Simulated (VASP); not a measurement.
# ZrPbO3 (P4/mmm) in VASP: a series of runs, part 2 of 2

VASP 6.6.1. The steps go on from the part before.

### 4 Single point, r2SCAN

Contents of POSCAR:

```
ZrPbO3
1.0
    3.8112310415      0.0000000000      0.0000000000
    0.0000000000      3.8112310415      0.0000000000
    0.0000000000      0.0000000000      4.9546003540
Zr Pb O
1 1 3
Direct
    0.0000000000      0.0000000000      0.0000000000
    0.5000000000      0.5000000000      0.5000000000
    0.5000000000      0.0000000000      0.0000000000
    0.0000000000      0.0000000000      0.5000000000
    0.0000000000      0.5000000000      0.0000000000
```

Contents of INCAR.step1:

```
ALGO = Normal
EDIFF = 1E-4
ENCUT = 520
GGA = PE
ISMEAR = 0
LASPH = True
LCHARG = False
LREAL = False
LWAVE = True
NBANDS = 30
NELM = 60
PREC = Accurate
SIGMA = 0.05
```

Contents of INCAR.step2:

```
ALGO = Normal
EDIFF = 1E-7
ENCUT = 520
ISIF = 2
ISMEAR = 0
ISTART = 1
LASPH = True
LCHARG = False
LMIXTAU = True
LREAL = False
LWAVE = False
METAGGA = R2SCAN
NBANDS = 30
NELM = 60
PREC = Accurate
SIGMA = 0.05
```

Contents of KPOINTS:

```
k-points
0
Gamma
  6 6 6
```

Potentials or basis: VASP PAW PBE potentials, release 64 (Zr_sv, Pb_d, O).

Started as:

```sh
$ cat potpaw_PBE.64/Zr_sv/POTCAR potpaw_PBE.64/Pb_d/POTCAR potpaw_PBE.64/O/POTCAR > POTCAR
$ cp INCAR.step1 INCAR
$ mpirun -np 1 vasp_std > vasp.out
$ cp INCAR.step2 INCAR
$ mpirun -np 1 vasp_std > vasp.out
```

OUTCAR:

```text
EDIFF = 1E-7
   ENCUT = 520
   ISIF = 2
   ISMEAR = 0
   ISTART = 1
   LASPH = True
   LREAL = False
   METAGGA = R2SCAN
   NELM = 60
   PREC = Accurate

 ion  position               nearest neighbor table
   1  0.000  0.000  0.000-   3 1.91   5 1.91   5 1.91   3 1.91   4 2.48   4 2.48   2 3.66   2 3.66
                             2 3.66   2 3.66   2 3.66   2 3.66   2 3.66   2 3.66
   2  0.500  0.500  0.500-   4 2.69   4 2.69   4 2.69   4 2.69   1 3.66   1 3.66   1 3.66   1 3.66
                             1 3.66   1 3.66   1 3.66   1 3.66
   3  0.500  0.000  0.000-   1 1.91   1 1.91
   4  0.000  0.000  0.500-   1 2.48   1 2.48   2 2.69   2 2.69   2 2.69   2 2.69
   5  0.000  0.500  0.000-   1 1.91   1 1.91

  LATTYP: Found a simple tetragonal cell.
 ALAT       =     3.8112310415
 C/A-ratio  =     1.3000000000

  Lattice vectors:

 A1 = (   3.8112310415,   0.0000000000,   0.0000000000)
 A2 = (   0.0000000000,   3.8112310415,   0.0000000000)
 A3 = (   0.0000000000,   0.0000000000,   4.9546003540)

Analysis of symmetry for initial positions (statically):
=====================================================================
 Subroutine PRICEL returns:
 Original cell was already a primitive cell.

 Routine SETGRP: Setting up the symmetry group for a
 simple tetragonal supercell.

 Subroutine GETGRP returns: Found 16 space group operations
 (whereof 16 operations were pure point group operations)
 out of a pool of 16 trial point group operations.

The static configuration has the point symmetry D_4h.

Analysis of symmetry for dynamics (positions and initial velocities):
=====================================================================
 Subroutine PRICEL returns:
 Original cell was already a primitive cell.

 Routine SETGRP: Setting up the symmetry group for a
 simple tetragonal supercell.

 Subroutine GETGRP returns: Found 16 space group operations
 (whereof 16 operations were pure point group operations)
 out of a pool of 16 trial point group operations.
[... 127 lines left out ...]
     AMIX_MAG =   1.60;   BMIX_MAG =  1.00
  volume/ion in A,a.u.               =      14.39        97.13
  Fermi-wavevector in a.u.,A,eV,Ry     =   1.389460  2.625698 26.267389  1.930599
  Thomas-Fermi vector in A             =   2.513488
   LORBIT       =      0    0 simple, 1 ext, 2 COOP (PROOUT), +10 PAW based schemes
   METAGGA = R2SCAN    functional components
   LHFCALC =     F    Hartree Fock is set to
   AEXX    =    0.0000 exact exchange contribution
   IVDW    =     0    specifies the selected vdW correction
   LEPSILON=     F    determine dielectric tensor
   LRPA    =     F    only Hartree local field effects (RPA)
 non-spin polarized calculation
 Gauss-broadening in eV      SIGMA  =   0.05
  energy-cutoff  :      520.00
  volume of cell :       71.97
 maximum number of plane-waves:      1960
   NGX = 15   NGY = 15   NGZ = 19

 number of electron      43.9999973 magnetization

 Free energy of the ion-electron system (eV)
  ---------------------------------------------------
  ext. energy  EPLUGINS =         0.00000000
  ---------------------------------------------------
  free energy    TOTEN  =      -108.29364021 eV

  energy without entropy =     -108.29364021  energy(sigma->0) =     -108.29364021

 E-fermi :   5.9631     XC(G=0): -11.5270

 val. band max:        5.7090177709   @ k =   0.5000   0.0000   0.0000
 cond. band min:       7.4280447086   @ k =   0.5000   0.0000   0.0000
 fundamental gap:      1.7190269377
 Fermi energy:         5.9631448893

 k-point     1 :       0.0000    0.0000    0.0000
  band No.  band energies     occupation
      1     -42.8997      2.00000
      2     -20.6338      2.00000
      3     -20.6338      2.00000
      4     -20.3680      2.00000
      5     -12.8558      2.00000
      6     -12.6862      2.00000
[... 781 lines left out ...]
     29      13.2398      0.00000
     30      17.0802      0.00000

 [... further k-points ...]

------------------------ aborting loop because EDIFF is reached ----------------------------------------

  FORCE on cell =-STRESS in cart. coord.  units (eV):
  Direction    XX          YY          ZZ          XY          YZ          ZX
  --------------------------------------------------------------------------------------
  -------------------------------------------------------------------------------------
  Total       15.8157382     15.8157382     -7.4514370      0.0000000      0.0000000      0.0000000
  in kB      352.0958185    352.0958185   -165.8866485      0.0000000      0.0000000      0.0000000
  external PRESSURE =     179.4349961 kB  Pullay stress =       0.0000000 kB

 VOLUME and BASIS-vectors are now :
 -----------------------------------------------------------------------------
  energy-cutoff  :      520.00
  volume of cell :       71.97
      direct lattice vectors                 reciprocal lattice vectors
     3.811231042  0.000000000  0.000000000     0.262382414  0.000000000  0.000000000
     0.000000000  3.811231042  0.000000000     0.000000000  0.262382414  0.000000000
     0.000000000  0.000000000  4.954600354     0.000000000  0.000000000  0.201832626

 POSITION                                       TOTAL-FORCE (eV/Angst)
 -----------------------------------------------------------------------------------
      0.00000      0.00000      0.00000         0.000000      0.000000      0.000000
      1.90562      1.90562      2.47730         0.000000      0.000000      0.000000
      1.90562      0.00000      0.00000         0.000000      0.000000      0.000000
      0.00000      0.00000      2.47730         0.000000      0.000000      0.000000
      0.00000      1.90562      0.00000         0.000000      0.000000      0.000000
 -----------------------------------------------------------------------------------
    total drift:                                0.000000      0.000000     -0.000000

  FREE ENERGIE OF THE ION-ELECTRON SYSTEM (eV)
  ---------------------------------------------------
  free  energy   TOTEN  =      -108.2936402133 eV

  energy  without entropy=     -108.2936402133  energy(sigma->0) =     -108.29364021
```

OUTCAR.step1:

```text
EDIFF = 1E-4
   ENCUT = 520
   GGA = PE
   ISMEAR = 0
[... 1027 lines left out ...]
      1.90562      1.90562      2.47730         0.000000      0.000000      0.000000
      1.90562      0.00000      0.00000         0.000000      0.000000      0.000000
      0.00000      0.00000      2.47730         0.000000      0.000000      0.000000
      0.00000      1.90562      0.00000         0.000000      0.000000      0.000000
 -----------------------------------------------------------------------------------
    total drift:                                0.000000      0.000000     -0.000000

  FREE ENERGIE OF THE ION-ELECTRON SYSTEM (eV)
  ---------------------------------------------------
  free  energy   TOTEN  =       -37.1715041824 eV

  energy  without entropy=      -37.1715041824  energy(sigma->0) =      -37.17150418
```

Wall time 4.3 min (1 thread of AMD EPYC 7R43 (Zen 3), shared host); peak memory 0.2 GiB.

What came out:

* Free energy: -108.2936 eV
* Pressure: 17.9 GPa
* Band gap on the k mesh: 1.72 eV

Levels at points of the mesh, in eV from the valence-band top:
| k point | band 20 | band 21 | band 22 | band 23 | band 24 | band 25 |
| --- | --- | --- | --- | --- | --- | --- |
| (0.00, 0.00, 0.00) | -1.33 | -0.31 | -0.31 | 3.75 | 3.75 | 4.31 |
| (0.50, 0.00, 0.00) | -1.40 | -0.37 | 0.00 | 1.72 | 3.90 | 4.14 |
| (0.50, 0.50, 0.00) | -3.56 | -1.93 | -0.10 | 3.24 | 5.18 | 5.18 |
| (0.00, 0.00, 0.50) | -1.61 | -0.32 | -0.32 | 2.77 | 4.29 | 4.29 |
| (0.50, 0.00, 0.50) | -1.73 | -0.42 | -0.19 | 3.19 | 3.59 | 4.60 |
| (0.50, 0.50, 0.50) | -1.80 | -1.80 | -0.10 | 4.95 | 5.91 | 5.91 |

Caveat: the cell stands under pressure; the PAW data sets were made with another functional, which shifts forces and pressure a little; spin-orbit coupling is left out, which moves the levels of the heavy elements. A k mesh can miss the band edges.

### 5 Single point, r2SCAN

POSCAR, as its differences from that of step 4:

```diff
@@ -2,5 +2,5 @@
 1.0
-    3.8112310415      0.0000000000      0.0000000000
-    0.0000000000      3.8112310415      0.0000000000
-    0.0000000000      0.0000000000      4.9546003540
+    4.2767820504      0.0000000000      0.0000000000
+    0.0000000000      4.2767820504      0.0000000000
+    0.0000000000      0.0000000000      3.9346394864
 Zr Pb O
```

INCAR.step1, as its differences from that of step 4:

```diff
@@ -10,3 +10,3 @@
 NBANDS = 30
-NELM = 60
+NELM = 80
 PREC = Accurate
```

INCAR.step2, as its differences from that of step 4:

```diff
@@ -1,3 +1,3 @@
 ALGO = Normal
-EDIFF = 1E-7
+EDIFF = 1E-6
 ENCUT = 520
@@ -13,3 +13,3 @@
 NBANDS = 30
-NELM = 60
+NELM = 80
 PREC = Accurate
```

KPOINTS is that of step 4.

Started as:

```sh
$ cat potpaw_PBE.64/Zr_sv/POTCAR potpaw_PBE.64/Pb_d/POTCAR potpaw_PBE.64/O/POTCAR > POTCAR
$ cp INCAR.step1 INCAR
$ mpirun -np 1 vasp_std > vasp.out
$ cp INCAR.step2 INCAR
$ mpirun -np 1 vasp_std > vasp.out
```

Wall time 4.1 min (1 thread of AMD EPYC 7R43 (Zen 3), shared host); peak memory 0.21 GiB.

Results (log left out):

```
Free energy            : -110.0906 eV
Pressure               : 2.2 GPa
Band gap on the k mesh : 2.31 eV
```

Stress tensor (GPa, compression positive):
```
-5.41  0.00  0.00
 0.00 -5.41  0.00
 0.00  0.00 17.52
```

Levels at points of the mesh, in eV from the valence-band top:
```
           k point  band 20  band 21  band 22  band 23  band 24  band 25
(0.00, 0.00, 0.00)    -0.69    -0.69    -0.33     3.95     4.17     4.17
(0.50, 0.00, 0.00)    -0.74    -0.37    -0.25     2.84     4.20     5.19
(0.50, 0.50, 0.00)    -1.18    -0.57    -0.28     4.44     4.44     5.22
(0.00, 0.00, 0.50)    -0.72    -0.72     0.00     2.31     4.06     5.32
(0.50, 0.00, 0.50)    -2.06    -1.12    -0.09     4.46     4.55     5.10
(0.50, 0.50, 0.50)    -0.31    -0.24    -0.24     5.81     6.08     6.08
```

Caveat: the PAW data sets were made with another functional, which shifts forces and pressure a little; spin-orbit coupling is left out, which moves the levels of the heavy elements. A k mesh can miss the band edges.

### 6 Summary

```csv
cell,gap on the mesh (eV),pressure (GPa)
"a = 3.914, b = 3.914, c = 4.697 Å, 5 atoms",2.09,8.9
"a = 4.519, b = 4.519, c = 3.525 Å, 5 atoms",0.19,19.2
"a = 3.811, b = 3.811, c = 4.955 Å, 5 atoms",1.72,17.9
"a = 4.277, b = 4.277, c = 3.935 Å, 5 atoms",2.31,2.2
```

Alike in all rows: task single point; level r2SCAN; potentials or basis VASP PAW PBE potentials, release 64 (Zr_sv, Pb_d, O); no spin polarisation; k mesh 6 × 6 × 6; cutoff (eV) 520; smearing gaussian 0.05 eV.

Caveats: the PAW data sets were made with another functional, which shifts forces and pressure a little; spin-orbit coupling is left out, which moves the levels of the heavy elements; the cell stands under pressure (at least some runs).

Absolute energies hang on the potentials; compare differences alone.
